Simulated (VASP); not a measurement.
# A few sheets of MoS2 in VASP, part 2 of 3

Aim: model a few sheets of MoS2 by a slab and find how far its highest filled level lies below the vacuum.

VASP 6.6.1; PBE with D3(BJ), no spin polarisation; plane waves and PAW (S, Mo).

So far. Step 2 (Surface relaxation): The run ended after 3 ionic steps, 0.000 eV below its first step, once the forces on the free atoms met EDIFFG = -0.03.

## (3) Vacuum level and density of states

A static run writes the electrostatic potential without exchange and correlation (LVHAR), which is flat in the vacuum and gives the level to count from. The dipole correction cancels the field that unlike faces would set up across the vacuum.

File INCAR:

```
SYSTEM = MoS2
PREC = Normal
ENCUT = 300
EDIFF = 1E-06
NELM = 120
ISMEAR = 0
SIGMA = 0.05
LREAL = .FALSE.
ALGO = Fast
GGA = PE
IVDW = 12
NBANDS = 34
LASPH = .TRUE.
LORBIT = 11
LWAVE = .TRUE.
LCHARG = .TRUE.
IDIPOL = 3
LDIPOL = .TRUE.
DIPOL = 0.5 0.5 0.5
LVHAR = .TRUE.
LVACPOTAV = .TRUE.
LELF = .TRUE.
NEDOS = 1500
```

File POSCAR:

```
MoS2
1.0
    3.1690000000      0.0000000000      0.0000000000
   -1.5845000000      2.7444345050      0.0000000000
    0.0000000000      0.0000000000     24.2922960000
S Mo
4 2
Direct
    0.3333333330      0.6666666670      0.6911650515
    0.3333333330      0.6666666670      0.5624627269
    0.6666666670      0.3333333330      0.4375372731
    0.6666666670      0.3333333330      0.3088349485
    0.6666666670      0.3333333330      0.6267709746
    0.3333333330      0.6666666670      0.3732290254
```

File KPOINTS:

```
Automatic mesh
0
Gamma
9 9 1
0 0 0
```

File KPOINTS_OPT:

```
Line mode
14
Line-mode
Reciprocal
  0.00000000   0.00000000   0.00000000 GAMMA
  0.50000000   0.00000000   0.00000000 M

  0.50000000   0.00000000   0.00000000 M
  0.33333333   0.33333333   0.00000000 K

  0.33333333   0.33333333   0.00000000 K
  0.00000000   0.00000000   0.00000000 GAMMA
```

PAW data sets: S and Mo (PBE family, release 64).

On the command line:

```console
$ mpirun -np 2 vasp_std
```

The log of the run:

```text
[banner, memory and clock lines left out]
running    2 mpi-ranks, on    1 nodes
 distrk:  each k-point on    2 cores,    1 groups
 distr:  one band on    1 cores,    2 groups

 POSCAR found type information on POSCAR S Mo
 POSCAR found :  2 types and       6 ions
 LDA part: xc-table for (Slater+PW92), standard interpolation
 POSCAR, INCAR and KPOINTS ok, starting setup
 FFT: planning ... GRIDC
 FFT: planning ... GRID_SOFT
 FFT: planning ... GRID
 WAVECAR not read
 entering main loop
       N       E                     dE             d eps       ncg     rms          rms(c)
DAV:   1     0.163305319053E+03    0.16331E+03   -0.10504E+04   816   0.557E+02
DAV:   2    -0.303153681554E+02   -0.19362E+03   -0.18302E+03  1072   0.159E+02
DAV:   3    -0.462528592046E+02   -0.15937E+02   -0.15656E+02   966   0.480E+01
DAV:   4    -0.466315973169E+02   -0.37874E+00   -0.37803E+00  1120   0.834E+00
DAV:   5    -0.466420816036E+02   -0.10484E-01   -0.10482E-01  1024   0.134E+00    0.374E+01
RMM:   6    -0.442881118791E+02    0.23540E+01   -0.73805E+00   875   0.904E+00    0.134E+01
RMM:   7    -0.438891948150E+02    0.39892E+00   -0.20112E+00   853   0.514E+00    0.105E+01
RMM:   8    -0.435499140179E+02    0.33928E+00   -0.10926E+00   939   0.386E+00    0.194E+00
RMM:   9    -0.435259783848E+02    0.23936E-01   -0.11379E-01  1001   0.172E+00    0.610E-01
RMM:  10    -0.435263672897E+02   -0.38890E-03   -0.19520E-02  1026   0.592E-01    0.307E-01
RMM:  11    -0.435263225152E+02    0.44774E-04   -0.27928E-03  1042   0.249E-01    0.115E-01
RMM:  12    -0.435263261029E+02   -0.35877E-05   -0.95839E-04  1048   0.124E-01    0.502E-02
RMM:  13    -0.435263665518E+02   -0.40449E-04   -0.29244E-04  1134   0.654E-02    0.190E-02
RMM:  14    -0.435264568377E+02   -0.90286E-04   -0.10893E-04  1020   0.359E-02    0.107E-02
RMM:  15    -0.435264676541E+02   -0.10816E-04   -0.19917E-05  1037   0.187E-02    0.812E-03
RMM:  16    -0.435265578195E+02   -0.90165E-04   -0.31538E-05  1055   0.156E-02    0.723E-03
RMM:  17    -0.435265701134E+02   -0.12294E-04   -0.50925E-06   952   0.781E-03    0.368E-03
RMM:  18    -0.435265936530E+02   -0.23540E-04   -0.29805E-06   902   0.585E-03    0.357E-03
RMM:  19    -0.435266226919E+02   -0.29039E-04   -0.14405E-06   817   0.360E-03    0.241E-03
RMM:  20    -0.435266324904E+02   -0.97985E-05   -0.29823E-07   728   0.191E-03    0.188E-03
RMM:  21    -0.435266454046E+02   -0.12914E-04   -0.53943E-07   795   0.184E-03    0.777E-04
RMM:  22    -0.435266467260E+02   -0.13214E-05   -0.47845E-08   505   0.835E-04    0.660E-04
RMM:  23    -0.435266476330E+02   -0.90697E-06   -0.42383E-08   517   0.833E-04
|                                                                             |
|           W    W    AA    RRRRR   N    N  II  N    N   GGGG   !!!           |
|           W    W   A  A   R    R  NN   N  II  NN   N  G    G  !!!           |
|           W    W  A    A  R    R  N N  N  II  N N  N  G       !!!           |
|           W WW W  AAAAAA  RRRRR   N  N N  II  N  N N  G  GGG   !            |
|           WW  WW  A    A  R   R   N   NN  II  N   NN  G    G                |
|           W    W  A    A  R    R  N    N  II  N    N   GGGG   !!!           |
|                                                                             |
|     Did not find any points to average over, which means that no vacuum     |
|     field-free region was found. Please increase the size of  your cell     |
|     in the dimension of the dipole correction to obtain accurate            |
|     workfunction values.                                                    |
|                                                                             |

   1 F= -.45736468E+02 E0= -.45736468E+02  d E =-.197367E-11
 Start KPOINTS_OPT (optional k-point list driver)
k-point batch [1-12\42]
       N       E                     dE             ncg
DAV:   1     0.247778525646E+03   -0.42965E+04      816
DAV:   2    -0.204678869355E+04   -0.22946E+04     1044
DAV:   3    -0.224813225670E+04   -0.20134E+03      964
DAV:   4    -0.225289350454E+04   -0.47612E+01     1040
DAV:   5    -0.225303935571E+04   -0.14585E+00     1022
DAV:   6    -0.225304577902E+04   -0.64233E-02     1120
DAV:   7    -0.225304601972E+04   -0.24070E-03     1040
DAV:   8    -0.225304602841E+04   -0.86986E-05      976
DAV:   9    -0.225304602873E+04   -0.31916E-06      680
[...]
k-point batch [37-42\42]
       N       E                     dE             ncg
DAV:   1     0.492197866677E+04   -0.57354E+03      408
DAV:   2     0.377714692603E+04   -0.11448E+04      508
DAV:   3     0.367320413455E+04   -0.10394E+03      504
DAV:   4     0.367062405877E+04   -0.25801E+01      528
DAV:   5     0.367053684332E+04   -0.87215E-01      504
DAV:   6     0.367053212292E+04   -0.47204E-02      576
DAV:   7     0.367053205656E+04   -0.66353E-04      512
DAV:   8     0.367053205337E+04   -0.31918E-05      504
DAV:   9     0.367053205326E+04   -0.11037E-06      328
 writing wavefunctions
```

Elapsed: 47 s, on 2 MPI ranks of Intel Xeon Platinum 8259CL at 2.50GHz (Skylake/Cascade Lake), shared host; peak memory 0.33 GiB.

From OUTCAR (step 3):

```text
The static configuration has the point symmetry D_3d.

 Found     12 irreducible k-points:

   k-points           NKPTS =     12   k-points in BZ     NKDIM =     12   number of bands    NBANDS=     34

   NELECT =      36.0000    total number of electrons

 dipolmoment           0.000000      0.000000      0.000000 electrons x Angstroem

 E-fermi :   0.3481

 k-point     1 :       0.0000    0.0000    0.0000
  band No.  band energies     occupation
    ...
     14      -1.7750      2.00000
     15      -1.7750      2.00000
     16      -1.5752      2.00000
     17      -0.5362      2.00000
     18       0.1302      2.00000
     19       2.4907      0.00000
     20       2.4907      0.00000
     21       2.5098      0.00000
     22       2.5098      0.00000
     23       2.6891      0.00000
    ...

 k-point     2 :       0.1111    0.0000    0.0000
  band No.  band energies     occupation
    ...
     14      -2.0538      2.00000
     15      -1.5756      2.00000
     16      -1.1656      2.00000
     17      -0.5853      2.00000
     18      -0.1280      2.00000
     19       2.2710      0.00000
     20       2.2999      0.00000
     21       2.3044      0.00000
     22       2.4468      0.00000
     23       2.4727      0.00000
    ...

 Edisp (eV)   -2.20982

  Total      -1.50009    -1.50009    -0.73789     0.00000     0.00000     0.00000
  in kB     -11.37584   -11.37584    -5.59577     0.00000     0.00000     0.00000
  external pressure =       -9.45 kB  Pullay stress =        0.00 kB

 POSITION                                       TOTAL-FORCE (eV/Angst)
 -----------------------------------------------------------------------------------
     -0.00000      1.82962     16.78999         0.000000      0.000000     -0.030731
     -0.00000      1.82962     13.66351        -0.000000      0.000000     -0.018295
      1.58450      0.91481     10.62878         0.000000      0.000000      0.018295
      1.58450      0.91481      7.50231        -0.000000      0.000000      0.030731
      1.58450      0.91481     15.22571         0.000000     -0.000000     -0.000253
     -0.00000      1.82962      9.06659        -0.000000      0.000000      0.000253
 -----------------------------------------------------------------------------------
    total drift:                                0.000000      0.000000      0.000000

  FREE ENERGIE OF THE ION-ELECTRON SYSTEM (eV)
  ---------------------------------------------------
  free  energy   TOTEN  =       -45.7364678509 eV

  energy  without entropy=      -45.7364678509  energy(sigma->0) =      -45.73646785

 vacuum level on the upper side and lower side of the slab         5.603         5.603

 total charge
# of ion       s       p       d       tot
------------------------------------------
    1        1.364   2.339   0.000   3.703
    2        1.366   2.339   0.000   3.705
    3        1.366   2.339   0.000   3.705
    4        1.364   2.339   0.000   3.703
    5        0.420   0.607   4.450   5.478
    6        0.420   0.607   4.450   5.478
--------------------------------------------------
tot          6.300  10.571   8.901  25.771

[... 7 parts as in an earlier step ...]

[... 5 further parts left out ...]
```

Numbers from this step:

| Item | Value |
| --- | --- |
| electronic cycles | 23 |
| Fermi energy | 0.3481 eV |
| least gap on mesh and path | 1.270 eV |
| least direct gap on mesh and path | 1.685 eV |
| vacuum levels | 5.603, 5.603 eV |
| ionisation potentials of the upper and lower face | 5.473, 5.473 eV |
| electron affinities of the upper and lower face | 4.202, 4.202 eV |

The electronic bands at the labelled points (eV, zero at the valence-band top; v1 is the highest filled band, c1 the lowest empty one):

```csv
point,v4,v3,v2,v1,c1,c2,c3,c4
Γ,-1.91,-1.71,-0.67,0.00,2.36,2.36,2.38,2.38
0.46 of the way,-1.87,-1.52,-1.11,-1.05,1.59,1.93,1.94,2.04
M,-1.42,-1.32,-1.13,-1.08,1.79,1.82,2.26,2.39
0.46 of the way,-2.46,-2.23,-0.82,-0.73,1.71,1.77,2.48,2.59
K,-2.59,-2.59,-0.50,-0.41,1.27,1.27,2.31,2.82
0.46 of the way,-1.58,-1.54,-1.26,-1.25,1.29,1.68,2.02,2.14
Γ,-1.91,-1.71,-0.67,0.00,2.36,2.36,2.38,2.38
```

Of the projections kept (S, Mo), the largest for each band there; the rest of the weight can lie on other orbitals:

```csv
point,v4,v3,v2,v1,c1,c2,c3,c4
Γ,Mo 0.65,S 0.81,Mo 0.82,Mo 0.69,S 0.51,S 0.51,S 0.52,S 0.52
M,S 0.79,S 0.78,Mo 0.71,Mo 0.74,Mo 0.96,Mo 0.96,Mo 0.92,Mo 0.91
K,S 0.61,S 0.61,Mo 0.86,Mo 0.84,Mo 0.92,Mo 0.92,Mo 0.80,Mo 0.76
Γ,Mo 0.65,S 0.81,Mo 0.82,Mo 0.69,S 0.51,S 0.51,S 0.52,S 0.52
```

The density of states has structure finer than the step of the table below, so its rows give means over 1 eV, whole bins alone (the curve runs from -12.0 to 9.21 eV). Peaks (eV: height): total -5.7: 10.8, -3.6: 13.5, -2.2: 15.4, 2.2: 15.1; S s -4.5: 0.319, -4.2: 0.419, 6.9: 0.385, 7.9: 0.377; S p -5.7: 3.29, -4.2: 3.28, -3.6: 4.80, -2.2: 6.39; Mo s -4.2: 0.609, 6.7: 0.584, 6.9: 0.715, 7.9: 0.655; Mo p -2.2: 0.792, 7.9: 0.421, 8.1: 0.414, 8.5: 0.561.

Means over bins of 0.074 eV. Density of states against energy, zero at the valence-band top; means over each step; values in states/eV/cell:

```csv
energy (eV),total,S s,S p,Mo s,Mo p,Mo d
-7,4.1e-4,1.2e-5,1.1e-4,5.6e-5,0,7.3e-5
-6,3.93,0.0368,1.21,0.247,0.0960,0.899
-5,3.22,0.0592,1.07,0.0714,0.116,0.786
-4,6.30,0.174,2.11,0.219,0.194,1.71
-3,3.93,0.0326,1.32,0.0240,0.119,1.43
-2,5.91,0.0783,2.51,0.0271,0.307,1.24
-1,4.44,0.0327,1.01,0.0302,0.140,2.23
0,0.243,0.00405,0.0500,0.00420,0.00156,0.140
1,0.543,0.00664,0.0757,0.00691,0.00515,0.319
2,8.11,0.0864,1.38,0.0555,0.0779,4.95
3,4.11,0.0736,0.886,0.00759,0.0416,2.10
4,3.17,0.0864,0.817,0.00120,0.00791,1.55
5,0.386,0.00778,0.0190,0.00338,6.0e-4,0.0299
6,1.53,0.0230,0.0499,0.154,0.0479,0.0729
7,3.33,0.0664,0.155,0.292,0.151,0.180
8,5.06,0.164,0.286,0.323,0.225,0.219
```

The planar average of the electrostatic potential oscillates, so the rows of the table below give means over windows of 1 Å about each position, cut where the curve ends. Its maxima inside the range that stand out by 2 % of the span (Å: eV): 8.3: -5.50, 9.8: -5.57, 12.1: 4.41, 14.5: -5.57, 16.0: -5.50. Its minima: 7.5: -14.8, 9.1: -8.92, 10.6: -14.8, 13.7: -14.8, 15.2: -8.92, 16.8: -14.8.

Zero at the Fermi level. Planar average of the electrostatic potential against height; means over each step:

height (Å), planar average of the electrostatic potential (eV) and a bar from the least value:
```
        0        5.3 ##############################
        1        5.3 ##############################
        2        5.3 ##############################
        3        5.3 ##############################
        4        5.3 ##############################
        5        5.2 ##############################
        6        4.6 #############################
        7       -5.8 ##########
        8       -9.6 ###
        9       -8.1 #####
       10       -8.6 ####
       11       -8.1 #####
       12        3.8 ###########################
       13       -3.0 ###############
       14      -10.9 
       15       -7.8 ######
       16       -7.6 ######
       17      -10.3 #
       18        3.6 ###########################
       19        5.2 ##############################
       20        5.3 ##############################
       21        5.3 ##############################
       22        5.3 ##############################
       23        5.3 ##############################
       24        5.3 ##############################
```

Density of states in the PAW spheres, an atom over height of the layer and energy from the Fermi level.

Ten even steps from '0' (0.00 states/eV) to '9' (1.37 states/eV), each cell a mean:
```
000000
000000
000000
040040
191191
383383
333333
575575
364463
151151
373373
483384
363363
363363
121121
252252
384483
132231
000000
000000
000000
000000
```
Columns: height of the layer (Å) from 7.5 to 16.8 (not evenly spaced); rows upwards: energy from the Fermi level (eV) from -7.9 to 0.5.

ELF in the ca plane at fractional y = 0.333, with atoms of S and Mo within 0.2 Å of it. It is the smooth field of the valence electrons, not physical close to the nuclei.

Values, 5 rows by 16 columns, each cell a mean:
```
0.00 0.00 0.00 0.00 0.01 0.40 0.84 0.79 0.46 0.50 0.79 0.70 0.11 0.38 0.19 0.11
0.00 0.00 0.00 0.00 0.03 0.56 0.92 0.55 0.49 0.52 0.57 0.85 0.08 0.17 0.10 0.04
0.00 0.00 0.00 0.00 0.01 0.40 0.82 0.78 0.45 0.49 0.79 0.68 0.13 0.41 0.21 0.13
0.00 0.00 0.00 0.00 0.02 0.07 0.26 0.43 0.22 0.23 0.42 0.18 0.37 0.72 0.45 0.33
0.00 0.00 0.00 0.00 0.01 0.10 0.26 0.43 0.22 0.23 0.43 0.18 0.36 0.73 0.45 0.33
```
Columns run along c (16.0 Å, from fractional 0.01 to 0.67 of the cell), rows up along a (3.2 Å). Atoms in or near the plane, at fractional coordinates: S at (0.44, 0.67), S at (0.31, 0.67), Mo at (0.63, 0.67).

Valence density in the ca plane at fractional y = 0.333, with atoms of S and Mo within 0.2 Å of it. It is the smooth field of the valence electrons, not physical close to the nuclei.

Values in units of 1e-1 e/Å³, 5 rows by 16 columns, each cell a mean:
```
0.0 0.0 0.0 0.0 0.0 0.2 3.7 9.2 4.6 4.5 9.2 3.8 0.6 2.2 4.8 6.2
0.0 0.0 0.0 0.0 0.0 0.3 6.5 6.4 5.7 5.6 6.4 6.6 0.5 1.4 6.6 9.3
0.0 0.0 0.0 0.0 0.0 0.2 3.8 9.1 4.6 4.6 9.1 3.9 0.6 2.3 4.9 6.3
0.0 0.0 0.0 0.0 0.0 0.1 0.9 2.9 3.4 3.4 2.9 0.9 1.1 4.6 3.6 3.0
0.0 0.0 0.0 0.0 0.0 0.1 0.8 2.7 3.3 3.3 2.7 0.9 1.1 4.5 3.6 2.9
```
Columns run along c (16.0 Å, from fractional 0.01 to 0.67 of the cell), rows up along a (3.2 Å). Atoms in or near the plane, at fractional coordinates: S at (0.44, 0.67), S at (0.31, 0.67), Mo at (0.63, 0.67).

Electrostatic potential energy in the ca plane at fractional y = 0.333, with atoms of S and Mo within 0.2 Å of it. With pseudopotentials it is smooth inside the atoms' cores, unlike the true potential.

Ten even steps from '0' (-72 eV) to '9' (6 eV), each cell a mean:
```
99999999999999999987578888886689999999987777
99999999999999999961017899840038999999876556
99999999999999999940005899820017999999876556
99999999999999999962027899850048999999876566
99999999999999999997678888887789999999987778
99999999999999999999998878899999999988898889
99999999999999999999998877899999999988899999
99999999999999999999998888899999999998898888
```
Columns run along c (16.0 Å, from fractional 0.01 to 0.67 of the cell; values clipped at the 3rd and 97th percentile), rows up along a (3.2 Å). Atoms in or near the plane, at fractional coordinates: S at (0.44, 0.67), S at (0.31, 0.67), Mo at (0.63, 0.67).

The map of layer states is cut here 0.5 eV above the Fermi level, so it leaves out the states above that.

The vacuum level lies 5.47 eV above the highest filled level at the upper face; both faces agree, as the slab has next to no dipole.

The program found no field-free point at its default tolerance, but its printed level agrees with the flat part of the planar average.

## (4) Tunnelling image, filled states within 1 eV

A partial density over this window, at constant height above the top atom, is the Tersoff-Hamann picture of a tunnelling image.

File INCAR:

```
SYSTEM = MoS2
PREC = Normal
ENCUT = 300
EDIFF = 1E-05
NELM = 120
ISMEAR = 0
SIGMA = 0.05
LREAL = .FALSE.
ALGO = Fast
GGA = PE
IVDW = 12
NBANDS = 34
LASPH = .TRUE.
LWAVE = .FALSE.
LCHARG = .FALSE.
ISTART = 1
LPARD = .TRUE.
NBMOD = -2
EINT = -0.87 0.15
LSEPB = .FALSE.
LSEPK = .FALSE.
```

POSCAR is that of step 3.

KPOINTS is that of step 3.

The run starts from files that an earlier step left in the folder.

On the command line:

```console
$ mpirun -np 2 vasp_std
```

The log of the run:

```text
[banner, memory and clock lines left out]
running    2 mpi-ranks, on    1 nodes
 distrk:  each k-point on    2 cores,    1 groups
 distr:  one band on    1 cores,    2 groups

 POSCAR found type information on POSCAR S Mo
 POSCAR found :  2 types and       6 ions
 LDA part: xc-table for (Slater+PW92), standard interpolation
 found WAVECAR, reading the header
 POSCAR, INCAR and KPOINTS ok, starting setup
 FFT: planning ... GRIDC
 FFT: planning ... GRID_SOFT
 FFT: planning ... GRID
 reading WAVECAR
 the WAVECAR file was read successfully
Calculating partial charge density.
NDMOD =  -2
Energy range energy from INCAR:   -0.870   0.150
No KPOINTS given: use all of them.

*****************************************************
* Parameters from pardens
*****************************************************

NBMOD is set to  -2
Selected energy range (EINT)   -0.8700   0.1500
Selected all k-points to calculate charge density.
k-point no.    1; bands inside the range    2
  17  18
k-point no.    2; bands inside the range    2
  17  18
k-point no.    3; bands inside the range    1
  18
k-point no.    4; bands inside the range    0

k-point no.    5; bands inside the range    0

k-point no.    6; bands inside the range    2
  17  18
k-point no.    7; bands inside the range    0

k-point no.    8; bands inside the range    0

k-point no.    9; bands inside the range    2
  17  18
k-point no.   10; bands inside the range    0

k-point no.   11; bands inside the range    2
  17  18
k-point no.   12; bands inside the range    2
  17  18
Finished calculating partial charge density.
VASP will stop now.
```

Wall time 1.6 s (2 MPI ranks).

OUTCAR, selected parts (step 4):

```text
The static configuration has the point symmetry D_3d.

 Found     12 irreducible k-points:

   NELECT =      36.0000    total number of electrons

[... 8 parts as in an earlier step ...]
```

Local density of states in the window along a and b. Constant height, 2.5 Å above the top atom.

Values in units of 1e-4 e/Å³, 12 rows by 16 columns, each cell a mean:
```
0.9 0.9 1.0 1.1 1.1 1.2 1.2 1.3 1.3 1.2 1.2 1.1 1.0 1.0 0.9 0.9
0.9 1.0 1.1 1.2 1.3 1.4 1.4 1.4 1.4 1.3 1.2 1.1 1.0 1.0 0.9 0.9
1.0 1.1 1.2 1.4 1.5 1.5 1.6 1.5 1.5 1.4 1.2 1.1 1.0 0.9 0.9 0.9
1.1 1.2 1.4 1.5 1.6 1.6 1.6 1.6 1.4 1.3 1.2 1.0 0.9 0.9 0.9 1.0
1.1 1.3 1.4 1.5 1.6 1.6 1.6 1.5 1.3 1.2 1.0 0.9 0.9 0.8 0.9 1.0
1.2 1.3 1.4 1.5 1.5 1.5 1.4 1.3 1.2 1.0 0.9 0.8 0.8 0.8 0.9 1.0
1.2 1.3 1.3 1.4 1.4 1.3 1.2 1.1 1.0 0.9 0.8 0.7 0.7 0.8 0.9 1.0
1.1 1.2 1.2 1.2 1.2 1.1 1.0 0.9 0.8 0.7 0.7 0.7 0.7 0.8 0.9 1.0
1.1 1.1 1.1 1.1 1.0 1.0 0.9 0.8 0.8 0.7 0.7 0.7 0.8 0.8 0.9 1.0
1.0 1.0 1.0 1.0 0.9 0.9 0.8 0.8 0.8 0.8 0.8 0.8 0.8 0.9 0.9 0.9
0.9 0.9 0.9 0.9 0.9 0.9 0.9 0.9 0.9 0.9 0.9 0.9 0.9 0.9 0.9 0.9
0.9 0.9 0.9 0.9 1.0 1.0 1.1 1.1 1.1 1.1 1.1 1.0 1.0 0.9 0.9 0.9
```
Columns: along a (fractional) from 0 to 0.964; rows upwards: along b (fractional) from 0 to 0.964.

Partial charge density in the ca plane at fractional y = 0.333, with atoms of S and Mo within 0.2 Å of it. It is the smooth field of the valence electrons, not physical close to the nuclei.

Ten even steps from '0' (0.00 Å⁻³) to '9' (0.17 Å⁻³), each cell a mean:
```
00000000000000000001110111011111000000112641
00000000000000000111010000011132000000245865
00000000000000000121000000010032100001389999
00000000000000000011110000011121000000234864
00000000000000000001110111011110000000112541
00000000000000000000000143100000000000001210
00000000000000000000000253100000000000000110
00000000000000000000000132100000000000001221
```
Columns run along c (16.0 Å, from fractional 0.01 to 0.67 of the cell), rows up along a (3.2 Å). Atoms in or near the plane, at fractional coordinates: S at (0.44, 0.67), S at (0.31, 0.67), Mo at (0.63, 0.67).

Shared out to the nearest atoms, the partial charge density (by size) has 64 % on Mo; its largest share on one atom is 32 % (Mo6), and it takes 4 of the 6 atoms to pass 80 %.

Between its 5th and 95th percentile the partial density varies by a factor of 2.1, which sets the contrast of the image.

(Continued in part 3 of 3.)

[Lines on the potential files, build, host, timing and source positions are cut from VASP's logs without a mark.]

[Logs are printed without paths, hosts, clocks, repeated set-up lines and the standing remarks that a program may print on its own settings, such as how far it seeks lower states.]

[Hosts, paths, dates, database ids (printed as entryN), source tags and the programs' standing remarks are cut or masked in the printed files.]

[Runs that stopped without an error message from VASP are left out.]

[In band tables of VASP the shares of atoms and orbitals are scaled to a sum of 1 inside the atoms' spheres.]
